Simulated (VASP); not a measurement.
# WN2 (P-6m2): band edges, masses and strain, part 7 of 11

Wanted: where the band edges of WN2 lie, how heavy the carriers are and how strain moves the gap. The start is a computed cell from the Materials Project.

VASP 6.6.1, plane waves and PAW; the level of theory is named at each step.

So far, least gap on mesh and path (eV): step 3 (bands on a dense mesh, LDA) 1.16; step 5 (bands with spin-orbit coupling, LDA, spin-orbit coupling) 0.842; step 8 (bands on the mesh of the strain series, LDA) 1.15; step 10 (bands of the strained cell, strain hydrostatic -0.5 %, LDA) 1.20.

### Step 12. Bands of the strained cell, strain hydrostatic 0.5 %

Level of this step: LDA; plane waves and PAW (W, N) (VASP).

File INCAR:

```
SYSTEM = WN2
PREC = Accurate
ENCUT = 520
EDIFF = 1E-06
NELM = 100
ISMEAR = 0
SIGMA = 0.02
LREAL = .FALSE.
ALGO = Normal
GGA = CA
NBANDS = 21
LASPH = .TRUE.
LORBIT = 11
LWAVE = .FALSE.
LCHARG = .FALSE.
KPAR = 4
ISIF = 2
```

File POSCAR:

```
WN2
1.0
    2.9309941123      0.0000000000      0.0000000000
   -1.4654970561      2.5383153596      0.0000000000
    0.0000000000      0.0000000000      3.9206145450
W N
1 2
Direct
    0.6666666670      0.3333333330      0.5000000000
    0.0000000000      0.0000000000      0.8183885083
    0.0000000000      0.0000000000      0.1816114917
```

File KPOINTS:

```
Automatic mesh
0
Gamma
10 10 8
0 0 0
```

File KPOINTS_OPT:

```
Line mode
16
Line-mode
Reciprocal
  0.00000000   0.00000000   0.00000000 GAMMA
  0.50000000   0.00000000   0.00000000 M

  0.50000000   0.00000000   0.00000000 M
  0.33333333   0.33333333   0.00000000 K

  0.33333333   0.33333333   0.00000000 K
  0.00000000   0.00000000   0.00000000 GAMMA

  0.00000000   0.00000000   0.00000000 GAMMA
  0.00000000   0.00000000   0.50000000 A

  0.00000000   0.00000000   0.50000000 A
  0.50000000   0.00000000   0.50000000 L

  0.50000000   0.00000000   0.50000000 L
  0.33333333   0.33333333   0.50000000 H

  0.33333333   0.33333333   0.50000000 H
  0.00000000   0.00000000   0.50000000 A

  0.50000000   0.00000000   0.50000000 L
  0.50000000   0.00000000   0.00000000 M

  0.33333333   0.33333333   0.00000000 K
  0.33333333   0.33333333   0.50000000 H
```

PAW data sets: W and N (LDA family, release 64).

Launch:

```sh
$ mpirun -np 4 vasp_std
```

What it wrote:

```text
[... set-up lines as in an earlier step ...]
 entering main loop
       N       E                     dE             d eps       ncg     rms          rms(c)
DAV:   1     0.418294391144E+02    0.41829E+02   -0.73137E+03  2940   0.711E+02
DAV:   2    -0.348871031177E+02   -0.76717E+02   -0.70163E+02  3601   0.181E+02
DAV:   3    -0.374177477105E+02   -0.25306E+01   -0.24965E+01  3440   0.290E+01
DAV:   4    -0.374245959336E+02   -0.68482E-02   -0.68474E-02  3265   0.173E+00
[...]
DAV:  10    -0.339501497600E+02    0.41379E-03   -0.11835E-03  3378   0.202E-01    0.545E-02
DAV:  11    -0.339501460174E+02    0.37426E-05   -0.64651E-05  3303   0.498E-02    0.449E-02
DAV:  12    -0.339501460967E+02   -0.79250E-07   -0.50204E-06  3345   0.147E-02
   1 F= -.33950146E+02 E0= -.33950146E+02  d E =-.117668E-48
 Start KPOINTS_OPT (optional k-point list driver)
k-point batch [1-70\144]
       N       E                     dE             ncg
DAV:   1     0.541383910552E+04   -0.20934E+05     2940
DAV:   2     0.133841497703E+02   -0.54005E+04     3614
DAV:   3    -0.161083516408E+03   -0.17447E+03     3451
DAV:   4    -0.161586997214E+03   -0.50348E+00     3325
DAV:   5    -0.161588888110E+03   -0.18909E-02     3466
DAV:   6    -0.161588899483E+03   -0.11374E-04     3292
DAV:   7    -0.161588899609E+03   -0.12547E-06     2929
[...]
k-point batch [141-144\144]
       N       E                     dE             ncg
DAV:   1     0.448520449204E+05   -0.26929E+04      168
DAV:   2     0.445725467006E+05   -0.27950E+03      227
DAV:   3     0.445637678115E+05   -0.87789E+01      208
DAV:   4     0.445637392748E+05   -0.28537E-01      193
DAV:   5     0.445637391567E+05   -0.11807E-03      203
DAV:   6     0.445637391559E+05   -0.85664E-06      193
```

Elapsed: 21 s, on 4 MPI ranks of Intel Xeon Platinum 8488C (Sapphire Rapids), shared host; peak memory 0.71 GiB; 76 s of CPU time.

Parts of OUTCAR (step 12):

```text
  Total       -2.9302151     -2.9302151     -3.4414417     -0.0000000      0.0000000     -0.0000000
  in kB     -160.9516411   -160.9516411   -189.0324362     -0.0000000      0.0000000     -0.0000000
  external PRESSURE =    -170.3119061 kB  Pullay stress =       0.0000000 kB

 POSITION                                       TOTAL-FORCE (eV/Angst)
 -----------------------------------------------------------------------------------
      1.46550      0.84611      1.96031        -0.000000      0.000000      0.000000
      0.00000      0.00000      3.20859         0.000000     -0.000000     -0.000578
      0.00000      0.00000      0.71203         0.000000      0.000000      0.000578
 -----------------------------------------------------------------------------------
    total drift:                                0.000000     -0.000000      0.000000

  FREE ENERGIE OF THE ION-ELECTRON SYSTEM (eV)
  ---------------------------------------------------
  free  energy   TOTEN  =       -33.9501460967 eV

  energy  without entropy=      -33.9501460967  energy(sigma->0) =      -33.95014610

[... 2 parts as in an earlier step ...]

[... 1 further part left out ...]
[key lines of the parts left out:]
E-fermi :   7.7548
```

Electronic bands along the path, in eV, zero at the valence-band top; v1 is the highest filled band, c1 the lowest empty one:

```
          point     v4     v3     v2     v1    c1    c2    c3    c4
              Γ  -5.98  -2.06  -2.06  -1.18  1.28  1.28  3.61  4.20
0.53 of the way  -5.29  -3.18  -2.52  -2.36  1.91  2.19  4.41  5.95
              M  -4.89  -3.85  -3.06  -2.25  3.06  3.22  5.21  7.12
0.53 of the way  -5.94  -5.31  -1.87  -1.43  2.00  4.15  4.75  7.50
              K  -6.99  -5.88  -1.40  -0.75  1.23  4.50  4.62  7.74
0.47 of the way  -5.47  -4.13  -2.44  -1.78  2.00  2.62  4.31  6.42
              Γ  -5.98  -2.06  -2.06  -1.18  1.28  1.28  3.61  4.20
0.47 of the way  -5.69  -3.01  -3.01  -1.64  2.04  2.04  3.85  4.16
              A  -4.92  -4.31  -4.31  -3.19  2.38  2.38  4.51  4.51
0.53 of the way  -5.82  -5.56  -2.70  -1.86  2.39  3.29  3.70  4.06
              L  -6.39  -5.46  -1.94  -1.03  3.68  3.69  4.10  4.50
0.47 of the way  -6.01  -5.05  -2.29  -0.71  2.09  3.20  4.31  4.72
              H  -6.06  -3.70  -3.62   0.00  1.57  1.77  4.22  5.44
0.47 of the way  -5.56  -5.41  -2.47  -1.53  1.82  3.49  4.07  4.13
              A  -4.92  -4.31  -4.31  -3.19  2.38  2.38  4.51  4.51
      jump to L  -6.39  -5.46  -1.94  -1.03  3.68  3.69  4.10  4.50
0.47 of the way  -6.03  -3.90  -2.14  -2.12  3.35  3.39  4.68  5.84
              M  -4.89  -3.85  -3.06  -2.25  3.06  3.22  5.21  7.12
      jump to K  -6.99  -5.88  -1.40  -0.75  1.23  4.50  4.62  7.74
0.47 of the way  -7.31  -4.52  -1.89  -1.00  1.46  2.93  5.32  6.17
              H  -6.06  -3.70  -3.62   0.00  1.57  1.77  4.22  5.44
```

Of the projections kept (W, N), the largest for each band there; the rest of the weight can lie on other orbitals:

```
point      v4      v3      v2      v1      c1      c2      c3      c4
    Γ  N 0.51  W 0.54  W 0.54  W 0.83  W 0.70  W 0.70  N 0.59  W 0.61
    M  N 0.85  W 0.61  N 0.61  W 0.87  W 0.86  W 0.99  W 0.62  W 0.55
    K  N 0.70  W 0.66  W 0.89  N 0.77  W 0.91  W 0.78  W 0.82  W 0.50
    Γ  N 0.51  W 0.54  W 0.54  W 0.83  W 0.70  W 0.70  N 0.59  W 0.61
    A  N 0.72  W 0.73  W 0.73  W 0.85  W 0.87  W 0.87  N 0.57  N 0.57
    L  N 0.81  W 0.63  W 0.81  N 0.69  W 0.88  W 0.93  W 0.67  W 0.77
```

On this path the gap is indirect, 1.11 eV, with the valence top at H and the conduction bottom between H and A. The least direct gap is 1.40 eV.

### Step 13. Strained cell, atoms relaxed, strain along x -0.5 %

INCAR: that of step 12 with these lines changed.

```diff
@@ -10,3 +10,3 @@
 GGA = CA
-NBANDS = 21
+NBANDS = 14
 LASPH = .TRUE.
@@ -16,2 +16,5 @@
 KPAR = 4
+IBRION = 2
+NSW = 30
 ISIF = 2
+EDIFFG = -0.003
```

File POSCAR:

```
WN2
1.0
    2.9018299917      0.0000000000      0.0000000000
   -1.4509149959      2.5256869250      0.0000000000
    0.0000000000      0.0000000000      3.9011090000
W N
1 2
Direct
    0.6666666670      0.3333333330      0.5000000000
    0.0000000000      0.0000000000      0.8186871554
    0.0000000000      0.0000000000      0.1813128446
```

KPOINTS is that of step 12.

Launch:

```sh
$ mpirun -np 4 vasp_std
```

What it wrote:

```text
[... set-up lines as in an earlier step ...]
 entering main loop
       N       E                     dE             d eps       ncg     rms          rms(c)
DAV:   1     0.490161000688E+02    0.49016E+02   -0.78794E+03  4340   0.107E+03
DAV:   2    -0.340768067176E+02   -0.83093E+02   -0.75806E+02  5596   0.241E+02
DAV:   3    -0.374245211064E+02   -0.33477E+01   -0.33063E+01  5564   0.461E+01
DAV:   4    -0.374484697483E+02   -0.23949E-01   -0.23933E-01  4888   0.413E+00
[...]
DAV:  10    -0.339973821987E+02    0.32579E-03   -0.15075E-03  5462   0.302E-01    0.702E-02
DAV:  11    -0.339973816551E+02    0.54358E-06   -0.55046E-05  5240   0.584E-02    0.509E-02
DAV:  12    -0.339973822424E+02   -0.58728E-06   -0.66131E-06  5558   0.214E-02
   1 F= -.33997382E+02 E0= -.33997382E+02  d E =-.339974E+02
[... from here on, the cycles between the ionic steps are left out ...]
   2 F= -.33997254E+02 E0= -.33997254E+02  d E =0.128476E-03
   3 F= -.33997453E+02 E0= -.33997453E+02  d E =-.703658E-04
   4 F= -.33997453E+02 E0= -.33997453E+02  d E =-.702922E-04
   5 F= -.33997453E+02 E0= -.33997453E+02  d E =-.232624E-06
   6 F= -.33997453E+02 E0= -.33997453E+02  d E =-.661874E-06
[...]
reached required accuracy - stopping structural energy minimisation
```

Run time: 41 s. Hardware: 4 MPI ranks; peak memory 0.72 GiB.

Parts of OUTCAR (step 13):

```text
  Total       -1.5251932     -1.8911245     -2.0091985      0.0000000      0.0000000      0.0000000
  in kB      -85.4664900   -105.9720040   -112.5884539      0.0000000      0.0000000      0.0000000
  external PRESSURE =    -101.3423160 kB  Pullay stress =       0.0000000 kB

 POSITION                                       TOTAL-FORCE (eV/Angst)
 -----------------------------------------------------------------------------------
      1.45091      0.84250      1.95055         0.000000     -0.000528      0.000000
      1.45091      2.52538      3.19482        -0.000000      0.000264     -0.001457
      1.45091      2.52538      0.70629        -0.000000      0.000264      0.001457
 -----------------------------------------------------------------------------------
    total drift:                                0.000000      0.000306     -0.000000

  FREE ENERGIE OF THE ION-ELECTRON SYSTEM (eV)
  ---------------------------------------------------
  free  energy   TOTEN  =       -33.9974531964 eV

  energy  without entropy=      -33.9974531964  energy(sigma->0) =      -33.99745320

[... 1 part as in an earlier step ...]

[... 3 further parts left out ...]
[key lines of the parts left out:]
E-fermi :   7.9224
```

The run keeps the 4 symmetry operations of its start, so it cannot find a distortion of lower symmetry.

Hardly anything moved in the relaxation; the energy changed by under 0.2 meV an atom.

### Step 14. Bands of the strained cell, strain along x -0.5 %

INCAR: that of step 13 with these lines changed.

```diff
@@ -10,3 +10,3 @@
 GGA = CA
-NBANDS = 14
+NBANDS = 21
 LASPH = .TRUE.
@@ -16,5 +16,2 @@
 KPAR = 4
-IBRION = 2
-NSW = 30
 ISIF = 2
-EDIFFG = -0.003
```

File POSCAR:

```
WN2
1.0
    2.9018299917      0.0000000000      0.0000000000
   -1.4509149959      2.5256869250      0.0000000000
    0.0000000000      0.0000000000      3.9011090000
W N
1 2
Direct
    0.6667863564      0.3335727119      0.5000000000
    0.9999401553      0.9998803106      0.8189519169
    0.9999401553      0.9998803106      0.1810480831
```

KPOINTS is that of step 13.

File KPOINTS_OPT:

```
Line mode
16
Line-mode
Reciprocal
  0.00000000   0.00000000   0.00000000 GAMMA
 -0.66500417   0.33250208   0.00000000 X

 -0.66500417   0.33250208   0.00000000 X
 -0.50000000   0.00000000   0.00000000 S

 -0.50000000   0.00000000   0.00000000 S
 -0.50000000   0.00000000   0.50000000 R

 -0.50000000   0.00000000   0.50000000 R
 -0.66500417   0.33250208   0.50000000 A

 -0.66500417   0.33250208   0.50000000 A
  0.00000000   0.00000000   0.50000000 Z

  0.00000000   0.00000000   0.50000000 Z
  0.00000000   0.00000000   0.00000000 GAMMA

  0.00000000   0.00000000   0.00000000 GAMMA
  0.00000000  -0.50000000   0.00000000 Y

  0.00000000  -0.50000000   0.00000000 Y
 -0.33499583  -0.33250208   0.00000000 X1

 -0.33499583  -0.33250208   0.00000000 X1
 -0.33499583  -0.33250208   0.50000000 A1

 -0.33499583  -0.33250208   0.50000000 A1
  0.00000000  -0.50000000   0.50000000 T

  0.00000000  -0.50000000   0.50000000 T
  0.00000000  -0.50000000   0.00000000 Y

  0.00000000   0.00000000   0.50000000 Z
  0.00000000  -0.50000000   0.50000000 T
```

Launch:

```sh
$ mpirun -np 4 vasp_std
```

What it wrote:

```text
[... set-up lines as in an earlier step ...]
 entering main loop
       N       E                     dE             d eps       ncg     rms          rms(c)
DAV:   1     0.412767288709E+02    0.41277E+02   -0.74158E+03  6510   0.716E+02
DAV:   2    -0.349977201173E+02   -0.76274E+02   -0.69954E+02  7924   0.180E+02
DAV:   3    -0.374439325364E+02   -0.24462E+01   -0.24112E+01  7606   0.286E+01
DAV:   4    -0.374505141030E+02   -0.65816E-02   -0.65807E-02  7220   0.168E+00
[...]
DAV:  10    -0.339974557942E+02    0.40389E-03   -0.11743E-03  7473   0.202E-01    0.583E-02
DAV:  11    -0.339974531171E+02    0.26771E-05   -0.59883E-05  7300   0.478E-02    0.517E-02
DAV:  12    -0.339974531667E+02   -0.49549E-07   -0.47534E-06  7388   0.146E-02
   1 F= -.33997453E+02 E0= -.33997453E+02  d E =-.160454E-45
 Start KPOINTS_OPT (optional k-point list driver)
k-point batch [1-155\192]
       N       E                     dE             ncg
DAV:   1     0.118568836572E+05   -0.76742E+05     6510
DAV:   2     0.359268490285E+03   -0.11498E+05     7891
DAV:   3     0.183553598204E+01   -0.35743E+03     7683
DAV:   4     0.813891667052E+00   -0.10216E+01     7385
DAV:   5     0.809874185231E+00   -0.40175E-02     7609
DAV:   6     0.809849188212E+00   -0.24997E-04     7221
DAV:   7     0.809848888725E+00   -0.29949E-06     6380
k-point batch [156-192\192]
       N       E                     dE             ncg
DAV:   1     0.714266922900E+05   -0.20157E+05     1554
DAV:   2     0.686546091624E+05   -0.27721E+04     1922
DAV:   3     0.685662105780E+05   -0.88399E+02     1849
DAV:   4     0.685659351091E+05   -0.27547E+00     1754
DAV:   5     0.685659341450E+05   -0.96409E-03     1794
DAV:   6     0.685659341395E+05   -0.54795E-05     1709
DAV:   7     0.685659341395E+05   -0.65789E-07     1511
```

It took 30 s on 4 MPI ranks; peak memory 0.99 GiB.

Parts of OUTCAR (step 14):

```text
  Total       -1.5250333     -1.8913342     -2.0113637      0.0000000      0.0000000      0.0000000
  in kB      -85.4575332   -105.9837527   -112.7097840      0.0000000      0.0000000      0.0000000
  external PRESSURE =    -101.3836900 kB  Pullay stress =       0.0000000 kB

 POSITION                                       TOTAL-FORCE (eV/Angst)
 -----------------------------------------------------------------------------------
      1.45091      0.84250      1.95055         0.000000     -0.000556      0.000000
      1.45091      2.52538      3.19482        -0.000000      0.000278     -0.001799
      1.45091      2.52538      0.70629        -0.000000      0.000278      0.001799
 -----------------------------------------------------------------------------------
    total drift:                                0.000000      0.000105     -0.000000

  FREE ENERGIE OF THE ION-ELECTRON SYSTEM (eV)
  ---------------------------------------------------
  free  energy   TOTEN  =       -33.9974531667 eV

  energy  without entropy=      -33.9974531667  energy(sigma->0) =      -33.99745317

[... 1 part as in an earlier step ...]

[... 2 further parts left out ...]
[key lines of the parts left out:]
E-fermi :   8.0200
```

Within 0.02 Å the cell has space group P-6m2; at a tight tolerance a small distortion makes it Amm2.

### Step 15. Strained cell, atoms relaxed, strain along x 0.5 %

INCAR: that of step 14 with these lines changed.

```diff
@@ -10,3 +10,3 @@
 GGA = CA
-NBANDS = 21
+NBANDS = 14
 LASPH = .TRUE.
@@ -16,2 +16,5 @@
 KPAR = 4
+IBRION = 2
+NSW = 30
 ISIF = 2
+EDIFFG = -0.003
```

File POSCAR:

```
WN2
1.0
    2.9309941123      0.0000000000      0.0000000000
   -1.4654970561      2.5256869250      0.0000000000
    0.0000000000      0.0000000000      3.9011090000
W N
1 2
Direct
    0.6666666670      0.3333333330      0.5000000000
    0.0000000000      0.0000000000      0.8186871554
    0.0000000000      0.0000000000      0.1813128446
```

KPOINTS is that of step 14.

Launch:

```sh
$ mpirun -np 4 vasp_std
```

What it wrote:

```text
[... set-up lines as in an earlier step ...]
 entering main loop
       N       E                     dE             d eps       ncg     rms          rms(c)
DAV:   1     0.493677024274E+02    0.49368E+02   -0.78330E+03  4348   0.107E+03
DAV:   2    -0.339760547352E+02   -0.83344E+02   -0.75853E+02  5676   0.240E+02
DAV:   3    -0.374234253742E+02   -0.34474E+01   -0.33990E+01  5380   0.466E+01
DAV:   4    -0.374503418864E+02   -0.26917E-01   -0.26901E-01  5068   0.429E+00
[...]
DAV:  10    -0.339771588267E+02    0.32708E-03   -0.15055E-03  5498   0.298E-01    0.655E-02
DAV:  11    -0.339771583933E+02    0.43336E-06   -0.55876E-05  5132   0.592E-02    0.475E-02
DAV:  12    -0.339771590700E+02   -0.67661E-06   -0.68867E-06  5624   0.217E-02
   1 F= -.33977159E+02 E0= -.33977159E+02  d E =-.339772E+02
[... from here on, the cycles between the ionic steps are left out ...]
   2 F= -.33977018E+02 E0= -.33977018E+02  d E =0.140900E-03
   3 F= -.33977226E+02 E0= -.33977226E+02  d E =-.670292E-04
   4 F= -.33977226E+02 E0= -.33977226E+02  d E =-.669671E-04
   5 F= -.33977226E+02 E0= -.33977226E+02  d E =-.399254E-06
   6 F= -.33977227E+02 E0= -.33977227E+02  d E =-.899045E-06
[...]
reached required accuracy - stopping structural energy minimisation
```

The job ended after 40 s (4 MPI ranks; peak memory 0.72 GiB; 2.5 min of CPU time).

From OUTCAR (step 15):

```text
  Total       -2.5847745     -2.2318686     -2.3838801     -0.0000000      0.0000000      0.0000000
  in kB     -143.4005096   -123.8216727   -132.2551041     -0.0000000      0.0000000      0.0000000
  external PRESSURE =    -133.1590955 kB  Pullay stress =       0.0000000 kB

 POSITION                                       TOTAL-FORCE (eV/Angst)
 -----------------------------------------------------------------------------------
      1.46550      0.84132      1.95055         0.000000      0.000453      0.000000
      0.00000      0.00029      3.19276        -0.000000     -0.000226      0.001339
      0.00000      0.00029      0.70835        -0.000000     -0.000226     -0.001339
 -----------------------------------------------------------------------------------
    total drift:                                0.000000     -0.000183      0.000000

  FREE ENERGIE OF THE ION-ELECTRON SYSTEM (eV)
  ---------------------------------------------------
  free  energy   TOTEN  =       -33.9772269361 eV

  energy  without entropy=      -33.9772269361  energy(sigma->0) =      -33.97722694

[... 2 parts as in an earlier step ...]

[... 2 further parts left out ...]
[key lines of the parts left out:]
E-fermi :   7.8621
```

Hardly anything moved in the relaxation; the energy changed by under 0.2 meV an atom.

(Part 7 of 11 ends here.)

[Lines on the potential files, build, host, timing and source positions are cut from VASP's logs without a mark.]

[Logs are printed without paths, hosts, clocks, repeated set-up lines and the standing remarks that a program may print on its own settings, such as how far it seeks lower states.]

[Hosts, paths, dates, database ids (printed as entryN), source tags and the programs' standing remarks are cut or masked in the printed files.]

[In band tables of VASP the shares of atoms and orbitals are scaled to a sum of 1 inside the atoms' spheres.]

[Gaps and slopes under strain along one axis are those of the sampled path and mesh points; where strain splits equal valleys, another of them can be the edge.]
